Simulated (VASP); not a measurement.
# Zr2P3S (P4mm) in VASP: single point with PBEsol+D4

Aim: the single point of Zr2P3S with PBEsol+D4.

Everything below comes from runs of VASP 6.6.1. Logs are shortened: lines on timing, memory, paths and dates and some standing lists are left out, and cuts for length are marked.

### 1 The cell of the first run

The structure is tetragonal, space group P4mm (No. 99). Conventional cell: a = 3.605 Å, b = 3.605 Å, c = 7.845 Å, α = 90.00°, β = 90.00°, γ = 90.00°. Zr (site symmetry 4mm) has 8 P at 2.70 to 2.77 Å and 1 S at 2.80 Å and 4 Zr at 3.60 Å within 3.7 Å. Within 3.7 Å of Zr (site symmetry 4mm) lie 4 S at 2.69 Å and 5 P at 2.75 to 2.78 Å and 4 Zr at 3.60 Å. Within 3.7 Å of P (site symmetry 2mm) lie 10 P at 2.55 to 3.60 Å and 4 Zr at 2.75 to 2.77 Å and 2 S at 3.45 Å. Within 3.7 Å of P (site symmetry 4mm) lie 5 Zr at 2.70 to 2.78 Å and 4 S at 3.19 Å and 8 P at 3.49 to 3.60 Å. S (site symmetry 4mm) has 5 Zr at 2.69 to 2.80 Å and 8 P at 3.19 to 3.45 Å and 4 S at 3.60 Å within 3.7 Å.

### 2 Single point, PBEsol+D4

INCAR reads:

```
PREC = Accurate
ENCUT = 520
EDIFF = 1E-6
ISMEAR = -1
SIGMA = 0.1
LREAL = False
LASPH = True
NELM = 100
ALGO = Normal
ISIF = 2
LWAVE = False
LCHARG = False
GGA = PS
IVDW = 13
NBANDS = 32
```

KPOINTS reads:

```
Automatic mesh
0
Gamma
  7 7 3
```

POSCAR reads:

```
Zr2P3S
1.0
    3.6045837400      0.0000000000      0.0000000000
    0.0000000000      3.6045837400      0.0000000000
    0.0000000000      0.0000000000      7.8450805500
Zr P S
2 3 1
Direct
    0.5000000000      0.5000000000      0.2665635500
    0.0000000000      0.0000000000      0.7339377300
    0.5000000000      0.0000000000      0.9983087900
    0.0000000000      0.5000000000      0.9983087900
    0.0000000000      0.0000000000      0.3792572500
    0.5000000000      0.5000000000      0.6236238800
```

Potentials or basis: VASP PAW PBE potentials, release 64 (Zr_sv, P, S).

On the command line:

```console
$ cat potpaw_PBE.64/Zr_sv/POTCAR potpaw_PBE.64/P/POTCAR potpaw_PBE.64/S/POTCAR > POTCAR
$ mpirun -np 1 vasp_std > vasp.out
```

OUTCAR:

```text
PREC = Accurate
   ENCUT = 520
   EDIFF = 1E-6
   ISMEAR = -1
   LREAL = False
   LASPH = True
   NELM = 100
   ISIF = 2
   GGA = PS
   IVDW = 13

 ion  position               nearest neighbor table
   1  0.500  0.500  0.267-   5 2.70   5 2.70   5 2.70   5 2.70   4 2.77   4 2.77   3 2.77   3 2.77
                             6 2.80
   2  0.000  0.000  0.734-   6 2.69   6 2.69   6 2.69   6 2.69   4 2.75   3 2.75   3 2.75   4 2.75
                             5 2.78
   3  0.500  0.000  0.998-   4 2.55   4 2.55   4 2.55   4 2.55   2 2.75   2 2.75   1 2.77   1 2.77

   4  0.000  0.500  0.998-   3 2.55   3 2.55   3 2.55   3 2.55   2 2.75   2 2.75   1 2.77   1 2.77

   5  0.000  0.000  0.379-   1 2.70   1 2.70   1 2.70   1 2.70   2 2.78
   6  0.500  0.500  0.624-   2 2.69   2 2.69   2 2.69   2 2.69   1 2.80

  LATTYP: Found a simple tetragonal cell.
 ALAT       =     3.6045837400
 C/A-ratio  =     2.1764178934

  Lattice vectors:

 A1 = (   3.6045837400,   0.0000000000,   0.0000000000)
 A2 = (   0.0000000000,   3.6045837400,   0.0000000000)
 A3 = (   0.0000000000,   0.0000000000,   7.8450805500)

Analysis of symmetry for initial positions (statically):
=====================================================================
 Subroutine PRICEL returns:
 Original cell was already a primitive cell.

 Routine SETGRP: Setting up the symmetry group for a
 simple tetragonal supercell.

 Subroutine GETGRP returns: Found  8 space group operations
 (whereof  8 operations were pure point group operations)
 out of a pool of 16 trial point group operations.

The static configuration has the point symmetry C_4v.

Analysis of symmetry for dynamics (positions and initial velocities):
=====================================================================
 Subroutine PRICEL returns:
 Original cell was already a primitive cell.

 Routine SETGRP: Setting up the symmetry group for a
 simple tetragonal supercell.

 Subroutine GETGRP returns: Found  8 space group operations
 (whereof  8 operations were pure point group operations)
 out of a pool of 16 trial point group operations.

The dynamic configuration has the point symmetry C_4v.

 Subroutine INISYM returns: Found  8 space group operations
 (whereof  8 operations are pure point group operations),
 and found     1 'primitive' translations

----------------------------------------------------------------------------------------

                                     Primitive cell

  volume of cell :     101.9313

  direct lattice vectors                    reciprocal lattice vectors
     3.604583740  0.000000000  0.000000000     0.277424544  0.000000000  0.000000000
     0.000000000  3.604583740  0.000000000     0.000000000  0.277424544  0.000000000
     0.000000000  0.000000000  7.845080550     0.000000000  0.000000000  0.127468417

  length of vectors
     3.604583740  3.604583740  7.845080550     0.277424544  0.277424544  0.127468417

  position of ions in fractional coordinates (direct lattice)
     0.500000000  0.500000000  0.266563550
     0.000000000  0.000000000  0.733937730
     0.500000000  0.000000000  0.998308790
     0.000000000  0.500000000  0.998308790
     0.000000000  0.000000000  0.379257250
     0.500000000  0.500000000  0.623623880

  ion indices of the primitive-cell ions
   primitive index   ion index
                 1           1
                 2           2
                 3           3
                 4           4
                 5           5
                 6           6

----------------------------------------------------------------------------------------

 KPOINTS: Automatic mesh

Automatic generation of k-mesh.
 Grid dimensions read from file:
 generate k-points for:    7    7    3

 Generating k-lattice:

  Cartesian coordinates                     Fractional coordinates (reciprocal lattice)
     0.039632078  0.000000000  0.000000000     0.142857143  0.000000000  0.000000000
     0.000000000  0.039632078  0.000000000     0.000000000  0.142857143  0.000000000
     0.000000000  0.000000000  0.042489472     0.000000000  0.000000000  0.333333333

  Length of vectors
     0.039632078  0.039632078  0.042489472

  Shift w.r.t. Gamma in fractional coordinates (k-lattice)
     0.000000000  0.000000000  0.000000000

 Subroutine IBZKPT returns following result:
 ===========================================

 Found     20 irreducible k-points:

 Following reciprocal coordinates:
            Coordinates               Weight
  0.000000  0.000000  0.000000      1.000000
  0.142857  0.000000  0.000000      4.000000
  0.285714  0.000000  0.000000      4.000000
  0.428571  0.000000  0.000000      4.000000
  0.142857  0.142857  0.000000      4.000000
  0.285714  0.142857  0.000000      8.000000
[... 12 lines left out ...]
  0.428571  0.285714  0.333333     16.000000
  0.428571  0.428571  0.333333      8.000000
   k-points           NKPTS =     20   k-points in BZ     NKDIM =     20   number of bands    NBANDS=     32
   number of dos      NEDOS =    301   number of ions     NIONS =      6
   total plane-waves  NPLWV =  47040
   dimension x,y,z NGX =    28 NGY =   28 NGZ =   60
   dimension x,y,z NGXF=    56 NGYF=   56 NGZF=  120
   ions per type =               2   3   1
   NGX,Y,Z   is equivalent  to a cutoff of  12.91, 12.91, 12.71 a.u.
   NGXF,Y,Z  is equivalent  to a cutoff of  25.83, 25.83, 25.43 a.u.
 SYSTEM =  unknown system
   PREC   = accura    normal or accurate (medium, high low for compatibility)
   ISTART =      0    job   : 0-new  1-cont  2-samecut
   ICHARG =      2    charge: 1-file 2-atom 10-const
   ISPIN  =      1    spin polarized calculation?
   LNONCOLLINEAR =      F non collinear calculations
   LSORBIT =      F    spin-orbit coupling
   LASPH  =      T    aspherical Exc in radial PAW
   ENCUT  =  520.0 eV  38.22 Ry    6.18 a.u.   6.70  6.70 14.59*2*pi/ulx,y,z
   NELM   =    100;   NELMIN=  2; NELMDL= -5     # of ELM steps
   EDIFF  = 0.1E-05   stopping-criterion for ELM
   LREAL  =      F    real-space projection
   EDIFFG = 0.1E-04   stopping-criterion for IOM
   NSW    =      0    number of steps for IOM
   IBRION =     -1    ionic relax: 0-MD 1-quasi-New 2-CG
   NFREE  =      0    steps in history (QN), initial steepest desc. (CG)
   ISIF   =      2    stress and relaxation
   ISYM   =      2    0-nonsym 1-usesym 2-fastsym
   POTIM  = 0.5000    time-step for ionic-motion
   TEBEG  =    0.0;   TEEND  =   0.0 temperature during run
   PSTRESS=    0.0 pullay stress
   NELECT =      45.0000    total number of electrons
   NUPDOWN=      -1.0000    fix difference up-down
   EMIN   =  10.00;   EMAX   =-10.00  energy-range for DOS
   EFERMI =   0.00;   METHOD = LEGACY
   ISMEAR =    -1;   SIGMA  =   0.10  broadening in eV -4-tet -1-fermi 0-gaus
   EFERMI_NEDOS =   21; number of points for ismear=-14 and -15
   IALGO  =     38    algorithm
   IMIX   =      4    mixing-type and parameters
     AMIX     =   0.40;   BMIX     =  1.00
     AMIX_MAG =   1.60;   BMIX_MAG =  1.00
  volume/ion in A,a.u.               =      16.99       114.64
  Fermi-wavevector in a.u.,A,eV,Ry     =   1.246550  2.355638 21.141923  1.553888
  Thomas-Fermi vector in A             =   2.380723
   LORBIT       =      0    0 simple, 1 ext, 2 COOP (PROOUT), +10 PAW based schemes
   GGA     = PS    functional components
   LHFCALC =     F    Hartree Fock is set to
   AEXX    =    0.0000 exact exchange contribution
   IVDW    =    13    specifies the selected vdW correction
   LEPSILON=     F    determine dielectric tensor
   LRPA    =     F    only Hartree local field effects (RPA)
 non-spin polarized calculation
  energy-cutoff  :      520.00
  volume of cell :      101.93
 maximum number of plane-waves:      2774
 NGX is ok and might be reduce to    28
   NGX = 13   NGY = 13   NGZ = 29

 number of electron      45.0000002 magnetization

 Free energy of the ion-electron system (eV)
  ---------------------------------------------------
  ext. energy  EPLUGINS =         0.00000000
  ---------------------------------------------------
  free energy    TOTEN  =       -47.12640362 eV

  energy without entropy =      -47.08113454  energy(sigma->0) =      -47.10376908

 E-fermi :   9.7248     XC(G=0): -11.4331

 val. band max:        9.7108170473   @ k =   0.1429   0.0000   0.0000
 cond. band min:       9.7548950222   @ k =   0.1429   0.0000   0.3333
 fundamental gap:      0.0440779749
 Fermi energy:         9.7247605820

 k-point     1 :       0.0000    0.0000    0.0000
  band No.  band energies     occupation
      1     -39.9855      2.00000
      2     -39.4616      2.00000
      3     -18.0671      2.00000
      4     -18.0211      2.00000
      5     -18.0211      2.00000
      6     -17.6818      2.00000
[... 24 lines left out ...]
     31      13.6599      0.00000
     32      13.6601      0.00000

 k-point     2 :       0.1429    0.0000    0.0000
  band No.  band energies     occupation
      1     -39.9832      2.00000
      2     -39.4593      2.00000
      3     -18.0646      2.00000
      4     -18.0597      2.00000
      5     -18.0168      2.00000
      6     -17.6766      2.00000
[... 24 lines left out ...]
     31      13.3855      0.00000
     32      13.5644      0.00000

 k-point     3 :       0.2857    0.0000    0.0000
  band No.  band energies     occupation
      1     -39.9780      2.00000
      2     -39.4542      2.00000
      3     -18.1584      2.00000
      4     -18.0454      2.00000
      5     -18.0072      2.00000
      6     -17.6650      2.00000
[... 24 lines left out ...]
     31      13.4135      0.00000
     32      13.4843      0.00000

 k-point     4 :       0.4286    0.0000    0.0000
  band No.  band energies     occupation
      1     -39.9738      2.00000
      2     -39.4501      2.00000
      3     -18.2325      2.00000
      4     -18.0334      2.00000
      5     -17.9994      2.00000
      6     -17.6557      2.00000
[... 24 lines left out ...]
     31      13.0720      0.00000
     32      13.1689      0.00000

 k-point     5 :       0.1429    0.1429    0.0000
  band No.  band energies     occupation
      1     -39.9809      2.00000
      2     -39.4570      2.00000
      3     -18.0632      2.00000
      4     -18.0545      2.00000
      5     -18.0537      2.00000
      6     -17.6715      2.00000
[... 444 lines left out ...]
     31      13.2796      0.00000
     32      13.5683      0.00000

 k-point    18 :       0.2857    0.2857    0.3333
  band No.  band energies     occupation
      1     -39.9707      2.00000
      2     -39.4469      2.00000
      3     -18.1419      2.00000
      4     -18.1290      2.00000
      5     -18.0267      2.00000
      6     -17.6487      2.00000
[... 24 lines left out ...]
     31      13.8844      0.00000
     32      14.0348      0.00000

 k-point    19 :       0.4286    0.2857    0.3333
  band No.  band energies     occupation
      1     -39.9666      2.00000
      2     -39.4429      2.00000
      3     -18.2051      2.00000
      4     -18.1224      2.00000
      5     -18.0165      2.00000
      6     -17.6392      2.00000
[... 24 lines left out ...]
     31      14.1118      0.00000
     32      14.3687      0.00000

 k-point    20 :       0.4286    0.4286    0.3333
  band No.  band energies     occupation
      1     -39.9626      2.00000
      2     -39.4389      2.00000
      3     -18.1907      2.00000
      4     -18.1882      2.00000
      5     -18.0068      2.00000
      6     -17.6302      2.00000
[... 24 lines left out ...]
     31      14.1876      0.00000
     32      14.9476      0.00000

------------------------ aborting loop because EDIFF is reached ----------------------------------------

  DFT-D4 for vdW energy calculation

  Edisp (eV):   -1.30389

  FORCE on cell =-STRESS in cart. coord.  units (eV):
  Direction    XX          YY          ZZ          XY          YZ          ZX
  --------------------------------------------------------------------------------------
  -------------------------------------------------------------------------------------
  Total      -4.23750    -4.23750    -3.91653     0.00000     0.00000     0.00000
  in kB     -66.60584   -66.60584   -61.56082     0.00000     0.00000     0.00000
  external pressure =      -64.92 kB  Pullay stress =        0.00 kB

 VOLUME and BASIS-vectors are now :
 -----------------------------------------------------------------------------
  energy-cutoff  :      520.00
  volume of cell :      101.93
      direct lattice vectors                 reciprocal lattice vectors
     3.604583740  0.000000000  0.000000000     0.277424544  0.000000000  0.000000000
     0.000000000  3.604583740  0.000000000     0.000000000  0.277424544  0.000000000
     0.000000000  0.000000000  7.845080550     0.000000000  0.000000000  0.127468417

 POSITION                                       TOTAL-FORCE (eV/Angst)
 -----------------------------------------------------------------------------------
      1.80229      1.80229      2.09121         0.000000      0.000000     -0.105919
      0.00000      0.00000      5.75780        -0.000000      0.000000      0.094761
      1.80229      0.00000      7.83181        -0.000000      0.000000      0.053443
      0.00000      1.80229      7.83181        -0.000000      0.000000      0.053443
      0.00000      0.00000      2.97530        -0.000000      0.000000     -0.006282
      1.80229      1.80229      4.89238        -0.000000     -0.000000     -0.089446
 -----------------------------------------------------------------------------------
    total drift:                                0.000000      0.000000      0.000022

  FREE ENERGIE OF THE ION-ELECTRON SYSTEM (eV)
  ---------------------------------------------------
  free  energy   TOTEN  =       -48.4302895455 eV

  energy  without entropy=      -48.3850204697  energy(sigma->0) =      -48.40765501
```

Wall time 79 s (1 thread of AMD EPYC 7R13, shared host); peak memory 0.2 GiB.

What came out:

```
Free energy                : -48.4303 eV
Pressure                   : -6.5 GPa
Largest force              : 0.106 eV/Å
Band gap on the k mesh     : zero (an odd number of electrons rules out a gap without spin polarisation)
Dispersion energy per atom : -0.217 eV
```

Forces on the atoms (eV/Å):
```
Zr   0.000  0.000 -0.106
Zr   0.000  0.000  0.095
P    0.000  0.000  0.053
P    0.000  0.000  0.053
P    0.000  0.000 -0.006
S    0.000  0.000 -0.089
```

Stress tensor (GPa, compression positive):
```
-6.66  0.00  0.00
 0.00 -6.66  0.00
 0.00  0.00 -6.16
```

Caveat: the cell stands under tension; the PAW data sets were made with another functional, which shifts forces and pressure a little.
